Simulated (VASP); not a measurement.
# HfGeTe (P4/nmm) in VASP: relaxation of cell and atoms with PBEsol

Aim: the relaxation of cell and atoms of HfGeTe with PBEsol.

All numbers are computed with VASP 6.6.1; they aren't measurements. Logs are shortened: lines on timing, memory, paths and dates and some standing lists are left out, and cuts for length are marked.

## (1) The cell of the first run

The structure is tetragonal, space group P4/nmm (No. 129). The conventional cell has a = 3.870 Å, b = 3.870 Å, c = 8.500 Å, α = 90.00°, β = 90.00°, γ = 90.00°. Within 3.7 Å of Hf (site symmetry 4mm) lie 4 Ge at 2.82 Å and 5 Te at 2.98 to 3.22 Å. Within 3.6 Å of Ge (site symmetry -4m2) lie 4 Ge at 2.74 Å and 4 Hf at 2.82 Å. Te (site symmetry 4mm) has 5 Hf at 2.98 to 3.22 Å and 8 Te at 3.41 to 3.87 Å and 4 Ge at 3.77 Å within 3.9 Å.

## (2) Relaxation of cell and atoms, PBEsol

The input, INCAR:

```
PREC     = Accurate       # precision mode
ENCUT    = 600            # plane-wave cutoff, eV
EDIFF    = 1E-6           # SCF threshold, eV
ISMEAR   = 0              # smearing method
SIGMA    = 0.1            # smearing width, eV
LREAL    = False          # projectors in reciprocal space
LASPH    = True           # aspherical terms in the spheres
NELM     = 100            # most SCF steps
ALGO     = Normal         # electronic algorithm
ISIF     = 3              # what is computed and relaxed
LWAVE    = False          # write WAVECAR
LCHARG   = False          # write CHGCAR
GGA      = PS             # functional
IBRION   = 2              # ionic algorithm
NSW      = 100            # ionic steps
EDIFFG   = -0.05          # ionic threshold
```

The input, KPOINTS:

```
Automatic mesh
0
Gamma
  6 6 4
```

The input, POSCAR:

```
HfGeTe
1.0
    3.8700000000      0.0000000000      0.0000000000
    0.0000000000      3.8700000000      0.0000000000
    0.0000000000      0.0000000000      8.5000000000
Hf Ge Te
2 2 2
Direct
    0.0000000000      0.5000000000      0.2410000000
    0.5000000000      0.0000000000      0.7590000000
    0.0000000000      0.0000000000      0.0000000000
    0.5000000000      0.5000000000      0.0000000000
    0.0000000000      0.5000000000      0.6200000000
    0.5000000000      0.0000000000      0.3800000000
```

Potentials or basis: VASP PAW PBE potentials, release 64 (Hf_pv, Ge_d, Te).

Started as:

```bash
$ cat potpaw_PBE.64/Hf_pv/POTCAR potpaw_PBE.64/Ge_d/POTCAR potpaw_PBE.64/Te/POTCAR > POTCAR
$ mpirun -np 1 vasp_std > vasp.out
```

OUTCAR:

```text
PREC = Accurate
   ENCUT = 600
   EDIFF = 1E-6
   ISMEAR = 0
   LREAL = False
   LASPH = True
   NELM = 100
   ISIF = 3
   GGA = PS
   IBRION = 2
   NSW = 100
   EDIFFG = -0.05

 ion  position               nearest neighbor table
   1  0.000  0.500  0.241-   3 2.82   4 2.82   3 2.82   4 2.82   6 2.98   6 2.98   6 2.98   6 2.98
                             5 3.22
   2  0.500  0.000  0.759-   3 2.82   4 2.82   4 2.82   3 2.82   5 2.98   5 2.98   5 2.98   5 2.98
                             6 3.22
   3  0.000  0.000  0.000-   4 2.74   4 2.74   4 2.74   4 2.74   2 2.82   2 2.82   1 2.82   1 2.82

   4  0.500  0.500  0.000-   3 2.74   3 2.74   3 2.74   3 2.74   2 2.82   1 2.82   1 2.82   2 2.82

   5  0.000  0.500  0.620-   2 2.98   2 2.98   2 2.98   2 2.98   1 3.22   6 3.41   6 3.41   6 3.41
                             6 3.41
   6  0.500  0.000  0.380-   1 2.98   1 2.98   1 2.98   1 2.98   2 3.22   5 3.41   5 3.41   5 3.41
                             5 3.41

  LATTYP: Found a simple tetragonal cell.
 ALAT       =     3.8700000000
 C/A-ratio  =     2.1963824289

  Lattice vectors:

 A1 = (   3.8700000000,   0.0000000000,   0.0000000000)
 A2 = (   0.0000000000,   3.8700000000,   0.0000000000)
 A3 = (   0.0000000000,   0.0000000000,   8.5000000000)

Analysis of symmetry for initial positions (statically):
=====================================================================
 Subroutine PRICEL returns:
 Original cell was already a primitive cell.

 Routine SETGRP: Setting up the symmetry group for a
 simple tetragonal supercell.

 Subroutine GETGRP returns: Found 16 space group operations
 (whereof  8 operations were pure point group operations)
 out of a pool of 16 trial point group operations.

The static configuration has the point symmetry D_2d.
 The point group associated with its full space group is D_4h.

Analysis of symmetry for dynamics (positions and initial velocities):
=====================================================================
 Subroutine PRICEL returns:
 Original cell was already a primitive cell.

 Routine SETGRP: Setting up the symmetry group for a
 simple tetragonal supercell.

 Subroutine GETGRP returns: Found 16 space group operations
 (whereof  8 operations were pure point group operations)
 out of a pool of 16 trial point group operations.

The dynamic configuration has the point symmetry D_2d.
 The point group associated with its full space group is D_4h.

 Subroutine INISYM returns: Found 16 space group operations
[... 113 lines left out ...]
   POTIM  = 0.5000    time-step for ionic-motion
   TEBEG  =    0.0;   TEEND  =   0.0 temperature during run
   PSTRESS=    0.0 pullay stress
   NELECT =      60.0000    total number of electrons
   NUPDOWN=      -1.0000    fix difference up-down
   EMIN   =  10.00;   EMAX   =-10.00  energy-range for DOS
   EFERMI =   0.00;   METHOD = LEGACY
   ISMEAR =     0;   SIGMA  =   0.10  broadening in eV -4-tet -1-fermi 0-gaus
   EFERMI_NEDOS =   21; number of points for ismear=-14 and -15
   IALGO  =     38    algorithm
   IMIX   =      4    mixing-type and parameters
     AMIX     =   0.40;   BMIX     =  1.00
     AMIX_MAG =   1.60;   BMIX_MAG =  1.00
  volume/ion in A,a.u.               =      21.22       143.18
  Fermi-wavevector in a.u.,A,eV,Ry     =   1.274026  2.407560 22.084191  1.623142
  Thomas-Fermi vector in A             =   2.406817
   LORBIT       =      0    0 simple, 1 ext, 2 COOP (PROOUT), +10 PAW based schemes
   GGA     = PS    functional components
   LHFCALC =     F    Hartree Fock is set to
   AEXX    =    0.0000 exact exchange contribution
   IVDW    =     0    specifies the selected vdW correction
   LEPSILON=     F    determine dielectric tensor
   LRPA    =     F    only Hartree local field effects (RPA)
 conjugate gradient relaxation of ions
 non-spin polarized calculation
 Gauss-broadening in eV      SIGMA  =   0.10
  energy-cutoff  :      600.00
  volume of cell :      127.30
 maximum number of plane-waves:      4268
 NGX is ok and might be reduce to    32
   NGX = 15   NGY = 15   NGZ = 33

--------------------------------------- Ionic step        1  -------------------------------------------

 number of electron      60.0000041 magnetization

 Free energy of the ion-electron system (eV)
  ---------------------------------------------------
  ext. energy  EPLUGINS =         0.00000000
  ---------------------------------------------------
  free energy    TOTEN  =       -42.37125557 eV

  energy without entropy =      -42.36706655  energy(sigma->0) =      -42.36916106

------------------------ aborting loop because EDIFF is reached ----------------------------------------

  FORCE on cell =-STRESS in cart. coord.  units (eV):
  Direction    XX          YY          ZZ          XY          YZ          ZX
  --------------------------------------------------------------------------------------
  -------------------------------------------------------------------------------------
  Total       -1.9621055     -1.9621055     -1.2973072      0.0000000      0.0000000      0.0000000
  in kB      -24.6940358    -24.6940358    -16.3272320      0.0000000      0.0000000      0.0000000
  external PRESSURE =     -21.9051012 kB  Pullay stress =       0.0000000 kB
[... 227 lines left out ...]
--------------------------------------- Ionic step        7  -------------------------------------------

 number of electron      60.0000009 magnetization

 Free energy of the ion-electron system (eV)
  ---------------------------------------------------
  ext. energy  EPLUGINS =         0.00000000
  ---------------------------------------------------
  free energy    TOTEN  =       -42.42925726 eV

  energy without entropy =      -42.42532136  energy(sigma->0) =      -42.42728931

 E-fermi :   7.9898     XC(G=0): -11.4093

 val. band max:        7.9301504183   @ k =   0.3333   0.0000   0.5000
 cond. band min:       8.0625494153   @ k =   0.1667   0.1667   0.5000
 fundamental gap:      0.1323989970
 Fermi energy:         7.9898239467

 k-point     1 :       0.0000    0.0000    0.0000
  band No.  band energies     occupation
      1     -23.2827      2.00000
      2     -23.2827      2.00000
      3     -23.2821      2.00000
      4     -23.2821      2.00000
      5     -23.2453      2.00000
      6     -23.2309      2.00000
[... 925 lines left out ...]
     35      10.5347      0.00000
     36      10.5347      0.00000

 [... further k-points ...]

------------------------ aborting loop because EDIFF is reached ----------------------------------------

  FORCE on cell =-STRESS in cart. coord.  units (eV):
  Direction    XX          YY          ZZ          XY          YZ          ZX
  --------------------------------------------------------------------------------------
  -------------------------------------------------------------------------------------
  Total       -0.0642692     -0.0642692      0.0219322      0.0000000      0.0000000      0.0000000
  in kB       -0.8292767     -0.8292767      0.2829956      0.0000000      0.0000000      0.0000000
  external PRESSURE =      -0.4585193 kB  Pullay stress =       0.0000000 kB
[... 21 lines left out ...]
  FREE ENERGIE OF THE ION-ELECTRON SYSTEM (eV)
  ---------------------------------------------------
  free  energy   TOTEN  =       -42.4292572597 eV

  energy  without entropy=      -42.4253213642  energy(sigma->0) =      -42.42728931

 reached required accuracy - stopping structural energy minimisation
```

CONTCAR:

```text
HfGeTe
   1.00000000000000
     3.8477140544546478    0.0000000000000000    0.0000000000000000
     0.0000000000000000    3.8477140544546478    0.0000000000000000
    -0.0000000000000000    0.0000000000000000    8.3870340853147010
  Hf              Ge              Te
     2     2     2
Direct
     0.0000000000000000    0.5000000000000000    0.2475910046107055
     0.5000000000000000    0.0000000000000000    0.7524089953892945
     0.0000000000000000    0.0000000000000000    0.0000000000000000
     0.5000000000000000    0.5000000000000000    0.0000000000000000
     1.0000000000000000    0.5000000000000000    0.6204391236164805
     0.5000000000000000    0.0000000000000000    0.3795608763835195

  0.00000000E+00  0.00000000E+00  0.00000000E+00
  0.00000000E+00  0.00000000E+00  0.00000000E+00
  0.00000000E+00  0.00000000E+00  0.00000000E+00
  0.00000000E+00  0.00000000E+00  0.00000000E+00
  0.00000000E+00  0.00000000E+00  0.00000000E+00
  0.00000000E+00  0.00000000E+00  0.00000000E+00
```

Run time: 7 min. Hardware: 1 thread of Intel Xeon Platinum 8488C (Sapphire Rapids), shared host; peak memory 0.38 GiB.

What came out:

```yaml
Free_energy: -42.4293 eV
Relaxed_volume: 20.69 Å³/atom
Relaxed_cell: a = 3.848 Å, b = 3.848 Å, c = 8.387 Å, α = 90.00°, β = 90.00°, γ = 90.00°
Space_group_after_relaxing_to_0.1_Å: P4/nmm (No. 129)
Energy_gained_by_relaxing: 9.7 meV/atom
Ionic_steps: 7
Pressure_after_relaxing: 0.0 GPa
Largest_force_after_relaxing: 0.037 eV/Å
Band_gap_on_the_k_mesh: zero (bands 30 and 31 overlap by 0.02 eV)
```

Forces on the atoms (eV/Å):
```
Hf   0.000  0.000 -0.001
Hf   0.000  0.000  0.001
Ge   0.000  0.000  0.000
Ge   0.000  0.000  0.000
Te   0.000  0.000 -0.037
Te   0.000  0.000  0.037
```

Stress tensor (GPa, compression positive):
```
-0.08  0.00  0.00
 0.00 -0.08  0.00
 0.00  0.00  0.03
```

The path:
| step | energy change (eV) | largest force (eV/Å) | pressure (GPa) | volume (Å³) |
| --- | --- | --- | --- | --- |
| 1 | 0.0000 | 0.6456 | -2.19 | 127.30 |
| 2 | -0.0352 | 0.2746 | 2.09 | 122.03 |
| 3 | -0.0429 | 0.3909 | 0.80 | 123.56 |
| 4 | -0.0543 | 0.0666 | -0.02 | 124.23 |
| 5 | -0.0543 | 0.0699 | -0.07 | 124.26 |
| 6 | -0.0573 | 0.0548 | -0.05 | 124.21 |
| 7 | -0.0580 | 0.0374 | -0.05 | 124.17 |

Final structure:
```yaml
crystal:
  lattice:
    - [3.84771, 0.00000, 0.00000]
    - [0.00000, 3.84771, 0.00000]
    - [0.00000, 0.00000, 8.38703]
  atoms:
    - { symbol: Hf, position: [0.00000, 0.50000, 0.24759] }
    - { symbol: Hf, position: [0.50000, 0.00000, 0.75241] }
    - { symbol: Ge, position: [0.00000, 0.00000, 0.00000] }
    - { symbol: Ge, position: [0.50000, 0.50000, 0.00000] }
    - { symbol: Te, position: [0.00000, 0.50000, 0.62044] }
    - { symbol: Te, position: [0.50000, 0.00000, 0.37956] }
```

Caveat: the PAW data sets were made with another functional, which shifts forces and pressure a little; spin-orbit coupling is left out, which moves the levels of the heavy elements; the relaxation stopped at a loose force limit of 0.05 eV/Å, so its end isn't a converged minimum.

The gap in the log of VASP goes by the Fermi energy; the results here count the filled bands.